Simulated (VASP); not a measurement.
# AlAs: time-dependent DFT spectra, part 3 of 3

Aim: the absorption of AlAs from time-dependent DFT with and without exact exchange. The cell is of the zinc-blende type, one of the forms listed for this formula. The start is a cell from a database of measured crystal structures.

VASP 6.6.1, plane waves and PAW; the level of theory is named at each step.

So far, lowest excitation (eV): step 4 (casida equation on LDA, time-dependent LDA, Casida form) 1.90; step 5 (random-phase approximation on LDA, RPA spectrum on LDA) 1.90.

## Step 8: Empty bands, functional HSE06

Level of this step: HSE06; plane waves and PAW (As, Al) (VASP).

ALGO = Exact diagonalises the converged Hamiltonian in one step, and LOPTICS writes the k-derivatives of the orbitals (WAVEDER), which give the transition dipoles.

The input, INCAR:

```
SYSTEM = AlAs
PREC = Accurate
ENCUT = 300
ISMEAR = 0
SIGMA = 0.01
LREAL = .FALSE.
LHFCALC = .TRUE.
AEXX = 0.25
GGA = PE
HFSCREEN = 0.2
LASPH = .TRUE.
NBANDS = 24
PRECFOCK = Fast
ALGO = Exact
NELM = 1
LWAVE = .TRUE.
LCHARG = .FALSE.
LOPTICS = .TRUE.
NEDOS = 1000
CSHIFT = 0.1
```

The input, POSCAR:

```
AlAs
1.0
    0.0000000000      2.8304000000      2.8304000000
    2.8304000000      0.0000000000      2.8304000000
    2.8304000000      2.8304000000      0.0000000000
As Al
1 1
Direct
    0.7500000000      0.7500000000      0.7500000000
    0.0000000000      0.0000000000      0.0000000000
```

The input, KPOINTS:

```
Automatic mesh
0
Gamma
6 6 6
0 0 0
```

Potentials, in the order of the species: As and Al (PBE family, release 64).

The WAVECAR or CHGCAR of an earlier step is read.

Launch:

```sh
$ mpirun -np 8 vasp_std
```

Output:

```text
[banner, memory and clock lines left out]
running    8 mpi-ranks, on    1 nodes
[...]
[... a notice as in an earlier step ...]

 LDA part: xc-table for (Slater+PW92), standard interpolation
 found WAVECAR, reading the header
  number of bands has changed, file:    10 present:    24
  trying to continue reading WAVECAR, but it might fail
 POSCAR, INCAR and KPOINTS ok, starting setup
[...]
reading WAVECAR
 random initialization beyond band           10
 the WAVECAR file was read successfully
 initial charge from wavefunction
 entering main loop
       N       E                     dE             d eps       ncg     rms          rms(c)
DIA:   1    -0.109912858828E+02   -0.10991E+02    0.00000E+00     0   0.000E+00
   1 F= -.10991286E+02 E0= -.10991286E+02  d E =-.100908E-11
 writing wavefunctions
 optical routines
 imaginary and real dielectric function
 recalculating local potential from charge density
 direction            1
 direction            2
 direction            3
```

Wall time 96 s (8 MPI ranks of Intel Xeon 6975P-C (Granite Rapids), shared host); peak memory 1.9 GiB.

From OUTCAR (step 8):

```text
 POSITION                                       TOTAL-FORCE (eV/Angst)
 -----------------------------------------------------------------------------------
      4.24560      4.24560      4.24560         0.000000      0.000000      0.000000
      0.00000      0.00000      0.00000        -0.000000     -0.000000     -0.000000
 -----------------------------------------------------------------------------------
    total drift:                                0.000002      0.000002      0.000002

  FREE ENERGIE OF THE ION-ELECTRON SYSTEM (eV)
  ---------------------------------------------------
  free  energy   TOTEN  =       -10.9912858828 eV

  energy  without entropy=      -10.9912858827  energy(sigma->0) =      -10.99128588

[... 2 parts as in an earlier step ...]

[... 1 further part left out ...]
[key lines of the parts left out:]
E-fermi :   3.4645
```

## Step 9: Casida equation on HSE06

This step: time-dependent HSE06, Casida form; plane waves and PAW (As, Al) (VASP 6.6.1).

The Casida equation, in the Tamm-Dancoff approximation (ANTIRES = 0), couples the pairs by a local exchange-correlation kernel and by exact exchange, which attracts electron and hole.

The input, INCAR:

```
SYSTEM = AlAs
PREC = Accurate
ENCUT = 300
ISMEAR = 0
SIGMA = 0.01
LREAL = .FALSE.
LHFCALC = .TRUE.
AEXX = 0.25
GGA = PE
HFSCREEN = 0.2
LASPH = .TRUE.
NBANDS = 24
PRECFOCK = Fast
ALGO = TDHF
NBANDSO = 4
NBANDSV = 4
OMEGAMAX = 25
NEDOS = 1000
CSHIFT = 0.1
LWAVE = .FALSE.
LCHARG = .FALSE.
ANTIRES = 0
LFXC = .TRUE.
LADDER = .TRUE.
```

POSCAR is that of step 8.

KPOINTS is that of step 8.

The run starts from files that an earlier step left in the folder.

Launch:

```sh
$ mpirun -np 8 vasp_std
```

Output:

```text
[banner, memory and clock lines left out]
 LDA part: xc-table for (Slater+PW92), standard interpolation
 found WAVECAR, reading the header
 POSCAR, INCAR and KPOINTS ok, starting setup
 FFT: planning ... GRIDC
 FFT: planning ... GRID_SOFT
 FFT: planning ... GRID
 reading WAVECAR
 the WAVECAR file was read successfully
 initial charge from wavefunction
 available memory per node:    126.17 GB, setting MAXMEM to    129193

 The Fermi energy was updated, please check that it is located mid-gap
 values below the HOMO (VB) or above the LUMO (CB) will cause erroneous energies
 E-fermi :   4.4739

 the WAVEDER file was read successfully
 responsefunction array rank=     304
 LDA part: xc-table for (Slater+PW92), standard interpolation

 Doing            0  frequencies on each core in blocks of            0
 parallelization over k-points
 Using distributed matrix
 Using distributed eigensolver
 allocating two-electron 4 orbital integral table    4    4    4    4
 BSE setting up matrix
 available memory per node:    125.97 GB, setting MAXMEM to    128997
 Calculate matrix elements of the BSE Hamiltonian:
 Workload is divided into blocks of two-electron 4 orbital integrals computed in
  parallel.
 Each block/integral has dimensions  of (   4,   4,   4,   4) orbitals
 Total number of blocks/integrals:                23436
 Number of spins:                                     1
 Number of kpoints:                                 216
 Spin channel:                                        1
  Number of blocks of unoccupied bands:               1
  Number of blocks of occupied bands:                 1
 Number of rows/columns of blocks:                  216

                                                        Time (sec)
               Integrals                 Ranks       Real         CPU
  [         1 -       1728/     23436]     8         0.42        0.00
  [      1729 -       3456/     23436]     8         0.86        0.00
  [      3457 -       5184/     23436]     8         1.28        0.00
  [      5185 -       6912/     23436]     8         1.74        0.00
  [      6913 -       8640/     23436]     8         2.20        0.00
  [      8641 -      10368/     23436]     8         2.69        0.00
  [     10369 -      12096/     23436]     8         3.19        0.00
  [     12097 -      13824/     23436]     8         3.60        0.00
  [     13825 -      15552/     23436]     8         4.03        0.00
  [     15553 -      17280/     23436]     8         4.61        0.00
  [     17281 -      19008/     23436]     8         5.30        0.00
  [     19009 -      20736/     23436]     8         5.77        0.00
  [     20737 -      22464/     23436]     8         6.21        0.00
  [     22465 -      23328/     23436]     8         6.43        0.00
  [     23329 -      23436/     23436]     8         6.49        0.00

[... 5 parts as in an earlier step ...]
```

It took 12 s on 8 MPI ranks; peak memory 2.6 GiB; 82 s of CPU time.

From OUTCAR (step 9):

```text
   NELECT =       8.0000    total number of electrons

 E-fermi :   4.4739

[... 8 parts as in an earlier step ...]

[... 2 further parts left out ...]
```

Numbers from this step:

| Quantity | Value |
| --- | --- |
| lowest excitation | 2.917 eV |
| direct gap less the lowest excitation | 0.02910 eV |

The imaginary dielectric function, xx has structure finer than the step of the table below, so its rows give means over 1 eV, whole bins alone (the curve runs from 0 to 25 eV). Peaks (eV: height): 3.8: 39.0, 4.8: 51.7.

From 4 filled and 4 empty bands alone, without any pair above OMEGAMAX = 25 eV, so strength is missing wherever others contribute; lines are broadened by CSHIFT, which also makes the tail under the first line. Imaginary dielectric function, xx against photon energy; means over each step:

| photon energy (eV) | imaginary dielectric function, xx |
| --- | --- |
| 1 | 0.0922 |
| 2 | 0.330 |
| 3 | 2.87 |
| 4 | 15.3 |
| 5 | 22.1 |
| 6 | 5.41 |
| 7 | 5.52 |
| 8 | 4.90 |
| 9 | 1.88 |
| 10 | 0.800 |
| 11 | 0.853 |
| 12 | 0.469 |
| 13 | 0.186 |
| 14 | 0.238 |
| 15 | 0.125 |
| 16 | 0.149 |
| 17 | 0.106 |
| 18 | 0.0937 |
| 19 | 0.0699 |
| 20 | 0.0573 |
| 21 | 0.0231 |
| 22 | 0.00696 |
| 23 | 0.00560 |
| 24 | 0.00414 |

Some of the lowest 40 states alone, with states under 2.5 meV apart joined, scaled to the strongest line shown. Lines of the exciton spectrum (strongest = 100):

| position (eV) | lines merged | oscillator strength |
| --- | --- | --- |
| 2.917 | 3 | 16 |
| 3.777 | 3 | 100 |
| 3.793 | 3 | 0.0 |
| 3.799 | 2 | 0.0 |
| 3.864 | 3 | 24 |
| 3.875 | 5 | 0.0 |
| 3.880 | 8 | 0.0 |

The lowest excitation lies at 2.917 eV, -29 meV against the direct gap of these orbitals. No second mesh in this session tests these energies, peaks and heights, and most of the distance from the gap can be the mesh's own exchange term.

## Step 10: Random-phase approximation on HSE06

This step: RPA spectrum on HSE06; plane waves and PAW (As, Al) (VASP 6.6.1).

With the exchange-correlation kernel off, only the local fields remain: the random-phase approximation.

Changes to INCAR since step 9:

```diff
@@ -22,3 +22,3 @@
 ANTIRES = 0
-LFXC = .TRUE.
-LADDER = .TRUE.
+LFXC = .FALSE.
+LADDER = .FALSE.
```

POSCAR is that of step 9.

KPOINTS is that of step 9.

Launch:

```sh
$ mpirun -np 8 vasp_std
```

Output:

```text
[banner, memory and clock lines left out]
 LDA part: xc-table for (Slater+PW92), standard interpolation
 found WAVECAR, reading the header
 POSCAR, INCAR and KPOINTS ok, starting setup
 FFT: planning ... GRIDC
 FFT: planning ... GRID_SOFT
 FFT: planning ... GRID
 reading WAVECAR
 the WAVECAR file was read successfully
 initial charge from wavefunction
 available memory per node:    125.64 GB, setting MAXMEM to    128655

 Doing            0  frequencies on each core in blocks of            0
 parallelization over k-points
 Using distributed matrix
 Using distributed eigensolver
 allocating two-electron 4 orbital integral table    4    4    4    4
 BSE setting up matrix
 available memory per node:    125.34 GB, setting MAXMEM to    128351
 Calculate matrix elements of the BSE Hamiltonian:
 Workload is divided into blocks of two-electron 4 orbital integrals computed in
  parallel.
 Each block/integral has dimensions  of (   4,   4,   4,   4) orbitals
 Total number of blocks/integrals:                23436
 Number of spins:                                     1
 Number of kpoints:                                 216
 Spin channel:                                        1
  Number of blocks of unoccupied bands:               1
  Number of blocks of occupied bands:                 1
 Number of rows/columns of blocks:                  216

                                                        Time (sec)
               Integrals                 Ranks       Real         CPU
  [         1 -       1728/     23436]     8         0.24        0.00
  [      1729 -       3456/     23436]     8         0.49        0.00
  [      3457 -       5184/     23436]     8         0.72        0.00
  [      5185 -       6912/     23436]     8         0.98        0.00
  [      6913 -       8640/     23436]     8         1.23        0.00
  [      8641 -      10368/     23436]     8         1.49        0.00
  [     10369 -      12096/     23436]     8         1.74        0.00
  [     12097 -      13824/     23436]     8         2.01        0.00
  [     13825 -      15552/     23436]     8         2.25        0.00
  [     15553 -      17280/     23436]     8         2.52        0.00
  [     17281 -      19008/     23436]     8         2.80        0.00
  [     19009 -      20736/     23436]     8         3.09        0.00
  [     20737 -      22464/     23436]     8         3.34        0.00
  [     22465 -      23328/     23436]     8         3.50        0.00
  [     23329 -      23436/     23436]     8         3.53        0.00

[... 7 parts as in an earlier step ...]
```

It took 9.2 s on 8 MPI ranks; peak memory 2.7 GiB.

From OUTCAR (step 10):

```text
   NELECT =       8.0000    total number of electrons

 E-fermi :   4.4739

[... 8 parts as in an earlier step ...]

[... 2 further parts left out ...]
```

Numbers from this step:

```
lowest excitation : 2.951 eV
```

The imaginary dielectric function, xx has structure finer than the step of the table below, so its rows give means over 1 eV, whole bins alone (the curve runs from 0 to 25 eV). Peaks (eV: height): 3.9: 21.8, 5.2: 42.9, 8.3: 9.26.

From 4 filled and 4 empty bands alone, without any pair above OMEGAMAX = 25 eV, so strength is missing wherever others contribute; lines are broadened by CSHIFT, which also makes the tail under the first line. Table of imaginary dielectric function, xx by photon energy; means over each step:

| photon energy (eV) | imaginary dielectric function, xx |
| --- | --- |
| 1 | 0.0608 |
| 2 | 0.199 |
| 3 | 1.50 |
| 4 | 8.33 |
| 5 | 19.9 |
| 6 | 6.51 |
| 7 | 5.82 |
| 8 | 7.56 |
| 9 | 4.79 |
| 10 | 1.80 |
| 11 | 1.69 |
| 12 | 1.32 |
| 13 | 0.541 |
| 14 | 0.525 |
| 15 | 0.218 |
| 16 | 0.193 |
| 17 | 0.118 |
| 18 | 0.133 |
| 19 | 0.112 |
| 20 | 0.110 |
| 21 | 0.100 |
| 22 | 0.0118 |
| 23 | 0.00858 |
| 24 | 0.00560 |

The lowest excitation lies at 2.951 eV, +5 meV against the direct gap of these orbitals. Peak heights aren't converged with the mesh, least of all at the onset.

## Step 11: Summary

This step: time-dependent LDA, HSE06; plane waves and PAW (VASP 6.6.1).

Derived from the runs above.

Cost is wall time times ranks on a shared host, for this step alone, without the steps before it. Excitations by level:

| level | first excitation (eV) | cost (core minutes) |
| --- | --- | --- |
| Casida equation on LDA | 1.898 | 1.15 |
| random phases on LDA | 1.9 | 1.07 |
| Casida equation on HSE06 | 2.917 | 1.63 |
| random phases on HSE06 | 2.951 | 1.23 |

## Step 12: Summary of results

```yaml
casida_equation_on_lda: lowest vertical excitation 1.898 eV; direct gap 1.895 eV
rpa_on_lda: lowest vertical excitation 1.900 eV; direct gap 1.895 eV
casida_equation_on_hse06: lowest vertical excitation 2.917 eV; direct gap 2.946 eV
rpa_on_hse06: lowest vertical excitation 2.951 eV; direct gap 2.946 eV
```

What this shows: Time-dependent HSE06 puts the lowest vertical singlet excitation at 2.917 eV, 0.03 eV below the direct gap of 2.946 eV; the states within 10 meV of it carry 16 % of the strength of the strongest such group among the lowest 40 states. The exchange-correlation kernel and the attraction move the centre of weight of eps2 xx over the computed range by -1.02 eV against the run in the random-phase approximation on HSE06. The LDA kernel binds nothing: its lowest excitation, 1.898 eV, sits at the direct gap of 1.895 eV. For the hybrids, on a mesh this coarse most of the distance from the gap can come from the q = 0 term of the exact exchange, which falls with the number of k points, so it doesn't show which functional binds an exciton. These are vertical excitations; an indirect gap can lie lower. The spectra were run on one mesh, so the distance from the gap isn't shown to be converged; coarse meshes tend to overstate it. Direct gaps by functional: 1.895 eV at LDA and 2.946 eV at HSE06. Exact exchange widens them. Only the bands set by NBANDSO and NBANDSV form pairs, and any pair above OMEGAMAX = 25 eV is dropped, so the spectrum is that of this window; the window can cut degenerate bands. Spin-orbit coupling is left out; with As in the cell it can split or shift band edges, by an amount that depends on which atoms form them and isn't tested here. Not tabulated here, as repeats of values shown or as unfit to read for their mesh, reference level or band range: eps2 curves (empty bands); eps1 curves and static values (Casida equation, empty bands, random phases); line lists of runs without attraction (Casida equation, random phases); gaps (empty bands).

[Lines on the potential files, build, host, timing and source positions are cut from VASP's logs without a mark.]

[Logs are printed without paths, hosts, clocks, repeated set-up lines and the standing remarks that a program may print on its own settings, such as how far it seeks lower states.]

[Hosts, paths, dates, database ids (printed as entryN), source tags and the programs' standing remarks are cut or masked in the printed files.]

[Pressures printed for these runs are not shown converged in the cutoff: they can be off by several GPa and have the wrong sign.]

[In band tables of VASP the shares of atoms and orbitals are scaled to a sum of 1 inside the atoms' spheres.]
